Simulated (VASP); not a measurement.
# Moments of SrMn2As2 at several levels of theory

Aim: the magnetic moments of SrMn2As2 at several levels of theory. The starting structure is a computed structure from the Materials Project. The reference starts from antiferromagnetic moments, in one pattern that fits into this cell.

Program: VASP 6.6.1. Level of theory: Kohn-Sham DFT with plane waves and PAW; PBEsol, LDA, PBE, r2SCAN, PBEsol + spin-orbit coupling and HSE06. Results are calculated unless marked as measured.

### Step 1. The structure

Symmetry: P-3m1, No. 164, trigonal system. Conventional cell: a = 4.076 Å, b = 4.076 Å, c = 7.351 Å, α = 90.00°, β = 90.00°, γ = 120.00°. Sr has 6 As at 3.14 Å nearest. As has 4 Mn at 2.43 to 2.48 Å and 3 Sr at 3.14 Å nearest. Mn has 4 As at 2.43 to 2.48 Å nearest. Farther neighbours are not listed.

### Step 2. Run with PBEsol

PBEsol restores the gradient expansion of exchange and is tuned for the cells of solids.

File INCAR:

```
SYSTEM = SrMn2As2
PREC = Accurate
ENCUT = 400
EDIFF = 1E-07
NELM = 200
ISMEAR = 1
SIGMA = 0.15
LREAL = .FALSE.
ALGO = Normal
GGA = PS
NBANDS = 31
ISPIN = 2
MAGMOM = 0 0 0 4.8 -4.8
LASPH = .TRUE.
LMAXMIX = 4
LORBIT = 11
LWAVE = .FALSE.
LCHARG = .FALSE.
KPAR = 8
```

File POSCAR:

```
SrMn2As2
1.0
    4.0763099881      0.0000000000      0.0000000000
   -2.0381549941      3.5301880034      0.0000000000
    0.0000000000      0.0000000000      7.3514670000
Sr As Mn
1 2 2
Direct
    0.0000000000      0.0000000000      0.0000000000
    0.3333333333      0.6666666667      0.2820430000
    0.6666666667      0.3333333333      0.7179570000
    0.3333333333      0.6666666667      0.6123170000
    0.6666666667      0.3333333333      0.3876830000
```

File KPOINTS:

```
Automatic mesh
0
Gamma
8 8 4
0 0 0
```

PAW data sets: Sr_sv, As and Mn_pv (PBE family, release 64).

The run is started by

```
> mpirun -np 8 vasp_std
```

The log of the run:

```text
[banner, memory and clock lines left out]
running    8 mpi-ranks, on    1 nodes
 distrk:  each k-point on    1 cores,    8 groups
 distr:  one band on    1 cores,    1 groups

 POSCAR found type information on POSCAR SrAsMn
 POSCAR found :  3 types and       5 ions
|                                                                             |
|           W    W    AA    RRRRR   N    N  II  N    N   GGGG   !!!           |
|           W    W   A  A   R    R  NN   N  II  NN   N  G    G  !!!           |
|           W    W  A    A  R    R  N N  N  II  N N  N  G       !!!           |
|           W WW W  AAAAAA  RRRRR   N  N N  II  N  N N  G  GGG   !            |
|           WW  WW  A    A  R   R   N   NN  II  N   NN  G    G                |
|           W    W  A    A  R    R  N    N  II  N    N   GGGG   !!!           |
|                                                                             |
|     For optimal performance we recommend to set                             |
|       NCORE = 2 up to number-of-cores-per-socket                            |
|     NCORE specifies how many cores store one orbital (NPAR=cpu/NCORE).      |
|     This setting can greatly improve the performance of VASP for DFT.       |
|     The default, NCORE=1 might be grossly inefficient on modern             |
|     multi-core architectures or massively parallel machines. Do your        |
|     Unfortunately you need to use the default for GW and RPA                |
|     calculations (for HF NCORE is supported but not extensively tested      |
|     yet).                                                                   |
|                                                                             |

|                                                                             |
|               ----> ADVICE to this user running VASP <----                  |
|                                                                             |
|     You enforced a specific xc type in the INCAR file but a different       |
|     [... a line on the potential file left out ...]
|     I HOPE YOU KNOW WHAT YOU ARE DOING!                                     |
|                                                                             |

 LDA part: xc-table for (Slater+PW92), standard interpolation
 POSCAR, INCAR and KPOINTS ok, starting setup
 FFT: planning ... GRIDC
 FFT: planning ... GRID_SOFT
 FFT: planning ... GRID
 WAVECAR not read
 entering main loop
       N       E                     dE             d eps       ncg     rms          rms(c)
DAV:   1     0.389613508739E+03    0.38961E+03   -0.21500E+04  4780   0.127E+03
DAV:   2    -0.917144684235E+01   -0.39878E+03   -0.38195E+03  4526   0.375E+02
DAV:   3    -0.361500159705E+02   -0.26979E+02   -0.26221E+02  5430   0.100E+02
DAV:   4    -0.371847817322E+02   -0.10348E+01   -0.10296E+01  6923   0.169E+01
DAV:   5    -0.372091249063E+02   -0.24343E-01   -0.24332E-01  5598   0.223E+00    0.301E+01
DAV:   6    -0.381027163142E+02   -0.89359E+00   -0.57351E+01  5986   0.596E+01    0.256E+01
DAV:   7    -0.341311942020E+02    0.39715E+01   -0.33477E+01  5385   0.548E+01    0.137E+01
DAV:   8    -0.340567373268E+02    0.74457E-01   -0.34173E+00  5178   0.109E+01    0.747E+00
DAV:   9    -0.339260647841E+02    0.13067E+00   -0.10481E+00  5795   0.841E+00    0.239E+00
DAV:  10    -0.339434510522E+02   -0.17386E-01   -0.16841E-01  6221   0.205E+00    0.898E-01
DAV:  11    -0.339484602499E+02   -0.50092E-02   -0.19406E-02  5212   0.102E+00    0.350E-01
DAV:  12    -0.339502476192E+02   -0.17874E-02   -0.68796E-03  5777   0.481E-01    0.157E-01
DAV:  13    -0.339503021227E+02   -0.54503E-04   -0.51814E-04  5405   0.175E-01    0.931E-02
DAV:  14    -0.339502907755E+02    0.11347E-04   -0.20840E-04  6552   0.109E-01    0.425E-02
DAV:  15    -0.339502946612E+02   -0.38857E-05   -0.69989E-05  6033   0.494E-02    0.166E-02
DAV:  16    -0.339502954623E+02   -0.80113E-06   -0.86417E-06  5534   0.244E-02    0.987E-03
DAV:  17    -0.339502955687E+02   -0.10640E-06   -0.54360E-06  6540   0.151E-02    0.304E-03
DAV:  18    -0.339502955668E+02    0.18772E-08   -0.48729E-07  4445   0.503E-03
   1 F= -.33950296E+02 E0= -.33949818E+02  d E =-.143237E-02  mag=    -0.0000
```

Elapsed: 21 s, on 8 MPI ranks of AMD EPYC 9R45, shared host; peak memory 2.4 GiB.

Lines that name or quote the potential files are left out of all logs, and their timing lines are given in words.

Parts of OUTCAR (step 2):

```text
ion  position               nearest neighbor table
   1  0.000  0.000  0.000-   2 3.14   3 3.14   3 3.14   2 3.14   3 3.14   2 3.14   4 3.70   5 3.70
                             5 3.70   4 3.70   4 3.70   5 3.70
   2  0.333  0.667  0.282-   4 2.43   5 2.48   5 2.48   5 2.48   1 3.14   1 3.14   1 3.14
   3  0.667  0.333  0.718-   5 2.43   4 2.48   4 2.48   4 2.48   1 3.14   1 3.14   1 3.14
   4  0.333  0.667  0.612-   2 2.43   3 2.48   3 2.48   3 2.48   5 2.88   5 2.88   5 2.88   1 3.70
                             1 3.70   1 3.70
   5  0.667  0.333  0.388-   3 2.43   2 2.48   2 2.48   2 2.48   4 2.88   4 2.88   4 2.88   1 3.70
                             1 3.70   1 3.70

  LATTYP: Found a hexagonal cell.
 ALAT       =     4.0763099881
 C/A-ratio  =     1.8034612239

 Subroutine GETGRP returns: Found 12 space group operations
 (whereof 12 operations were pure point group operations)

The static configuration has the point symmetry D_3d.

 Found     35 irreducible k-points:

   k-points           NKPTS =     35   k-points in BZ     NKDIM =     35   number of bands    NBANDS=     31

   dimension x,y,z NGX =    28 NGY =   28 NGZ =   48
   dimension x,y,z NGXF=    56 NGYF=   56 NGZF=   96

   ENCUT  =  400.0 eV  29.40 Ry    5.42 a.u.   6.65  6.65 11.99*2*pi/ulx,y,z

   NELECT =      46.0000    total number of electrons

 k-points in reciprocal lattice and weights: Automatic mesh
   0.00000000  0.00000000  0.00000000       0.004
   0.12500000  0.00000000  0.00000000       0.023
   0.25000000  0.00000000  0.00000000       0.023
   0.37500000  0.00000000  0.00000000       0.023
   0.50000000  0.00000000  0.00000000       0.012
   0.12500000  0.12500000  0.00000000       0.023
   0.25000000  0.12500000  0.00000000       0.047
   0.37500000  0.12500000  0.00000000       0.047
   0.25000000  0.25000000  0.00000000       0.023
[...]
0.25000000  0.25000000  0.50000000       0.023
   0.37500000  0.25000000  0.50000000       0.023

 average (electrostatic) potential at core
       1 -35.9973       2 -48.9852       3 -48.9852       4 -69.5791       5 -69.5791

 E-fermi :   5.0798

 spin component 1
 k-point     1 :       0.0000    0.0000    0.0000
  band No.  band energies     occupation
    ...
     17       2.0122      1.00000
     18       2.0122      1.00000
     19       3.2146      1.00000
     20       3.2146      1.00000
     21       4.4258      1.00000
     22       5.3380     -0.01764
     23       5.3380     -0.01764
     24       6.1915     -0.00000
     25       6.1915     -0.00000
     26       6.2456     -0.00000
    ...

 k-point     2 :       0.1250    0.0000    0.0000
  band No.  band energies     occupation
    ...
     18       2.0250      1.00000
     19       3.0216      1.00000
     20       3.1994      1.00000
     21       4.3709      1.00000
     22       4.8260      1.01888
     23       5.1256      0.25484
     24       5.5936     -0.00001
     25       6.1741     -0.00000
     26       6.5786     -0.00000
     27       6.9438     -0.00000
    ...

 k-point     3 :       0.2500    0.0000    0.0000
  band No.  band energies     occupation
    ...
     19       2.7476      1.00000
     20       3.1652      1.00000
     21       3.8284      1.00000
     22       4.2638      1.00000
     23       4.6164      1.00006
     24       5.1466      0.16166
     25       6.1490     -0.00000
     26       6.2598     -0.00000
     27       6.8440     -0.00000
     28       7.1645     -0.00000
    ...

 k-point     4 :       0.3750    0.0000    0.0000
  band No.  band energies     occupation
    ...
     20       3.1344      1.00000
     21       3.2310      1.00000
     22       3.8948      1.00000
     23       4.1103      1.00000
     24       4.9462      1.00976
     25       5.9714     -0.00000
     26       6.0715     -0.00000
     27       6.1816     -0.00000
     28       6.9098     -0.00000
     29       7.9328     -0.00000
    ...

 k-point     5 :       0.5000    0.0000    0.0000
  band No.  band energies     occupation
    ...
     20       2.9509      1.00000
     21       3.1232      1.00000
     22       3.6671      1.00000
     23       3.8856      1.00000
     24       4.9253      1.02797
     25       5.8243     -0.00000
     26       5.9708     -0.00000
     27       6.0154     -0.00000
     28       6.8416     -0.00000
     29       7.9347     -0.00000
    ...

 k-point     6 :       0.1250    0.1250    0.0000
  band No.  band energies     occupation
    ...
     19       2.8314      1.00000
     20       3.1187      1.00000
     21       4.1623      1.00000
     22       4.2058      1.00000
     23       4.7181      1.00170
     24       5.3060     -0.02729
     25       6.1188     -0.00000
     26       6.4316     -0.00000
     27       6.8840     -0.00000
     28       7.1556     -0.00000
    ...

  Total        0.5819339      0.5819339     -2.2360768     -0.0000000      0.0000000     -0.0000000
  in kB        8.8134347      8.8134347    -33.8655592     -0.0000000      0.0000000     -0.0000000
  external PRESSURE =      -5.4128966 kB  Pullay stress =       0.0000000 kB

  energy-cutoff  :      400.00
  volume of cell :      105.79
      direct lattice vectors                 reciprocal lattice vectors
     4.076309988  0.000000000  0.000000000     0.245319910  0.141635516  0.000000000
    -2.038154994  3.530188003  0.000000000     0.000000000  0.283271032  0.000000000
     0.000000000  0.000000000  7.351467000     0.000000000  0.000000000  0.136027272

 POSITION                                       TOTAL-FORCE (eV/Angst)
 -----------------------------------------------------------------------------------
      0.00000      0.00000      0.00000        -0.000000      0.000000      0.000000
     -0.00000      2.35346      2.07343        -0.000000      0.000000      0.001512
      2.03815      1.17673      5.27804        -0.000000     -0.000000     -0.001512
     -0.00000      2.35346      4.50143         0.000000     -0.000000     -0.341039
      2.03815      1.17673      2.85004         0.000000      0.000000      0.341039
 -----------------------------------------------------------------------------------
    total drift:                               -0.000000      0.000000      0.000000

  FREE ENERGIE OF THE ION-ELECTRON SYSTEM (eV)
  ---------------------------------------------------
  free  energy   TOTEN  =       -33.9502955668 eV

  energy  without entropy=      -33.9488631977  energy(sigma->0) =      -33.94981811

 total charge
# of ion       s       p       d       tot
------------------------------------------
    1        2.014   5.744   0.247   8.005
    2        1.203   1.641   0.041   2.884
    3        1.203   1.641   0.041   2.884
    4        0.296   6.264   5.032  11.592
    5        0.296   6.264   5.032  11.592
--------------------------------------------------
tot          5.012  21.554  10.392  36.958

 magnetization (x)
# of ion       s       p       d       tot
------------------------------------------
    1        0.000   0.000   0.000   0.000
    2        0.000   0.028  -0.010   0.018
    3       -0.000  -0.028   0.010  -0.018
    4        0.040   0.053   3.325   3.419
    5       -0.040  -0.053  -3.325  -3.419
--------------------------------------------------
tot          0.000   0.000  -0.000  -0.000

[... 1 further part left out ...]
```

The run shows no gap at this level; if that holds and bands cross the Fermi level widely, this k-mesh is coarse for it. The PAW data sets were made with PBE, which is usual practice but a small mismatch for other functionals.

PBEsol: the moments inside the Mn spheres have a mean size of 3.42 μB, and the cell carries 0.00 μB, with no gap.

### Step 3. Run with LDA

LDA, the lowest rung, knows the local density alone.

Edit INCAR of step 2 so:

```diff
@@ -9,3 +9,3 @@
 ALGO = Normal
-GGA = PS
+GGA = CA
 NBANDS = 31
```

POSCAR is that of step 2.

KPOINTS is that of step 2.

The projector-augmented-wave data sets are Sr_sv, As and Mn_pv (LDA family, release 64).

The run is started by

```
> mpirun -np 8 vasp_std
```

The log of the run:

```text
[banner, memory and clock lines left out]
running    8 mpi-ranks, on    1 nodes
[...]
[... a notice as in an earlier step ...]

 LDA part: xc-table for (Slater(with rela. corr.)+CA(PZ))
 , standard interpolation
 POSCAR, INCAR and KPOINTS ok, starting setup
[...]
entering main loop
       N       E                     dE             d eps       ncg     rms          rms(c)
DAV:   1     0.390381696660E+03    0.39038E+03   -0.21517E+04  4788   0.127E+03
DAV:   2    -0.100443235902E+02   -0.40043E+03   -0.38326E+03  4547   0.376E+02
DAV:   3    -0.367210155846E+02   -0.26677E+02   -0.25944E+02  5401   0.101E+02
DAV:   4    -0.377425756470E+02   -0.10216E+01   -0.10167E+01  6958   0.168E+01
[...]
DAV:  16    -0.347818845412E+02   -0.13053E-05   -0.10894E-05  5148   0.230E-02    0.985E-03
DAV:  17    -0.347818848212E+02   -0.27999E-06   -0.29555E-06  6889   0.129E-02    0.352E-03
DAV:  18    -0.347818848711E+02   -0.49874E-07   -0.49517E-07  4536   0.354E-03
   1 F= -.34781885E+02 E0= -.34782323E+02  d E =0.131464E-02  mag=     0.0000
```

Run time: 18 s. Hardware: 8 MPI ranks; peak memory 2.1 GiB.

OUTCAR, selected parts (step 3):

```text
  Total       -2.3366891     -2.3366891     -5.2801060      0.0000000      0.0000000     -0.0000000
  in kB      -35.3893403    -35.3893403    -79.9676209      0.0000000      0.0000000     -0.0000000
  external PRESSURE =     -50.2487672 kB  Pullay stress =       0.0000000 kB

 POSITION                                       TOTAL-FORCE (eV/Angst)
 -----------------------------------------------------------------------------------
      0.00000      0.00000      0.00000         0.000000      0.000000      0.000000
     -0.00000      2.35346      2.07343        -0.000000     -0.000000      0.452324
      2.03815      1.17673      5.27804         0.000000      0.000000     -0.452324
     -0.00000      2.35346      4.50143        -0.000000     -0.000000     -0.522898
      2.03815      1.17673      2.85004        -0.000000      0.000000      0.522898
 -----------------------------------------------------------------------------------
    total drift:                               -0.000000      0.000000      0.000000

  FREE ENERGIE OF THE ION-ELECTRON SYSTEM (eV)
  ---------------------------------------------------
  free  energy   TOTEN  =       -34.7818848711 eV

  energy  without entropy=      -34.7831995070  energy(sigma->0) =      -34.78232308

 magnetization (x)
# of ion       s       p       d       tot
------------------------------------------
    1        0.000   0.000   0.000   0.000
    2       -0.001   0.022  -0.009   0.013
    3        0.001  -0.022   0.009  -0.013
    4        0.032   0.043   3.088   3.163
    5       -0.032  -0.043  -3.088  -3.163
--------------------------------------------------
tot          0.000   0.000   0.000   0.000

[... 2 parts as in an earlier step ...]

[... 1 further part left out ...]
[key lines of the parts left out:]
E-fermi :   4.9657
```

LDA: the moments inside the Mn spheres have a mean size of 3.16 μB, and the cell carries 0.00 μB, with no gap.

### Step 4. Run with PBE

PBE, the usual starting point, adds the gradient of the density.

Edit INCAR of step 3 so:

```diff
@@ -9,3 +9,3 @@
 ALGO = Normal
-GGA = CA
+GGA = PE
 NBANDS = 31
```

POSCAR is that of step 3.

KPOINTS is that of step 3.

PAW data sets: Sr_sv, As and Mn_pv (PBE family, release 64).

The run is started by

```
> mpirun -np 8 vasp_std
```

The log of the run:

```text
[banner, memory and clock lines left out]
running    8 mpi-ranks, on    1 nodes
[...]
[... a notice as in an earlier step ...]

 LDA part: xc-table for (Slater+PW92), standard interpolation
 POSCAR, INCAR and KPOINTS ok, starting setup
[...]
entering main loop
       N       E                     dE             d eps       ncg     rms          rms(c)
DAV:   1     0.391709580103E+03    0.39171E+03   -0.21566E+04  4788   0.127E+03
DAV:   2    -0.682592249257E+01   -0.39854E+03   -0.38149E+03  4533   0.375E+02
DAV:   3    -0.335826518601E+02   -0.26757E+02   -0.26022E+02  5454   0.100E+02
DAV:   4    -0.345872402877E+02   -0.10046E+01   -0.99998E+00  6876   0.166E+01
[...]
DAV:  16    -0.317270242885E+02   -0.13599E-05   -0.11130E-05  5812   0.287E-02    0.853E-03
DAV:  17    -0.317270243464E+02   -0.57937E-07   -0.35640E-06  6284   0.116E-02    0.303E-03
DAV:  18    -0.317270244214E+02   -0.74979E-07   -0.39343E-07  4410   0.526E-03
   1 F= -.31727024E+02 E0= -.31726423E+02  d E =-.180453E-02  mag=     0.0000
```

Elapsed: 21 s, on 8 MPI ranks; peak memory 2.4 GiB; 2.5 min of CPU time.

OUTCAR, selected parts (step 4):

```text
  Total        3.0628263      3.0628263      0.2545316     -0.0000000      0.0000000     -0.0000000
  in kB       46.3867451     46.3867451      3.8549018     -0.0000000      0.0000000     -0.0000000
  external PRESSURE =      32.2094640 kB  Pullay stress =       0.0000000 kB

 POSITION                                       TOTAL-FORCE (eV/Angst)
 -----------------------------------------------------------------------------------
      0.00000      0.00000      0.00000        -0.000000      0.000000      0.000000
     -0.00000      2.35346      2.07343        -0.000000      0.000000     -0.232178
      2.03815      1.17673      5.27804        -0.000000     -0.000000      0.232178
     -0.00000      2.35346      4.50143        -0.000000      0.000000     -0.265091
      2.03815      1.17673      2.85004         0.000000     -0.000000      0.265091
 -----------------------------------------------------------------------------------
    total drift:                               -0.000000      0.000000      0.000000

  FREE ENERGIE OF THE ION-ELECTRON SYSTEM (eV)
  ---------------------------------------------------
  free  energy   TOTEN  =       -31.7270244214 eV

  energy  without entropy=      -31.7252198916  energy(sigma->0) =      -31.72642291

 magnetization (x)
# of ion       s       p       d       tot
------------------------------------------
    1        0.000   0.000   0.000   0.000
    2       -0.000   0.029  -0.010   0.020
    3        0.000  -0.029   0.010  -0.020
    4        0.042   0.055   3.359   3.457
    5       -0.042  -0.055  -3.359  -3.457
--------------------------------------------------
tot          0.000   0.000   0.000   0.000

[... 2 parts as in an earlier step ...]

[... 1 further part left out ...]
[key lines of the parts left out:]
E-fermi :   5.2547
```

PBE: the moments inside the Mn spheres have a mean size of 3.46 μB, and the cell carries 0.00 μB, with no gap.

(Part 1 of 2 ends here.)

[Lines on the potential files, build, host, timing and source positions are cut from VASP's logs without a mark.]

[Logs are printed without paths, hosts, clocks, repeated set-up lines and the standing remarks that a program may print on its own settings, such as how far it seeks lower states.]

[Hosts, paths, dates, database ids (printed as entryN), source tags and the programs' standing remarks are cut or masked in the printed files.]
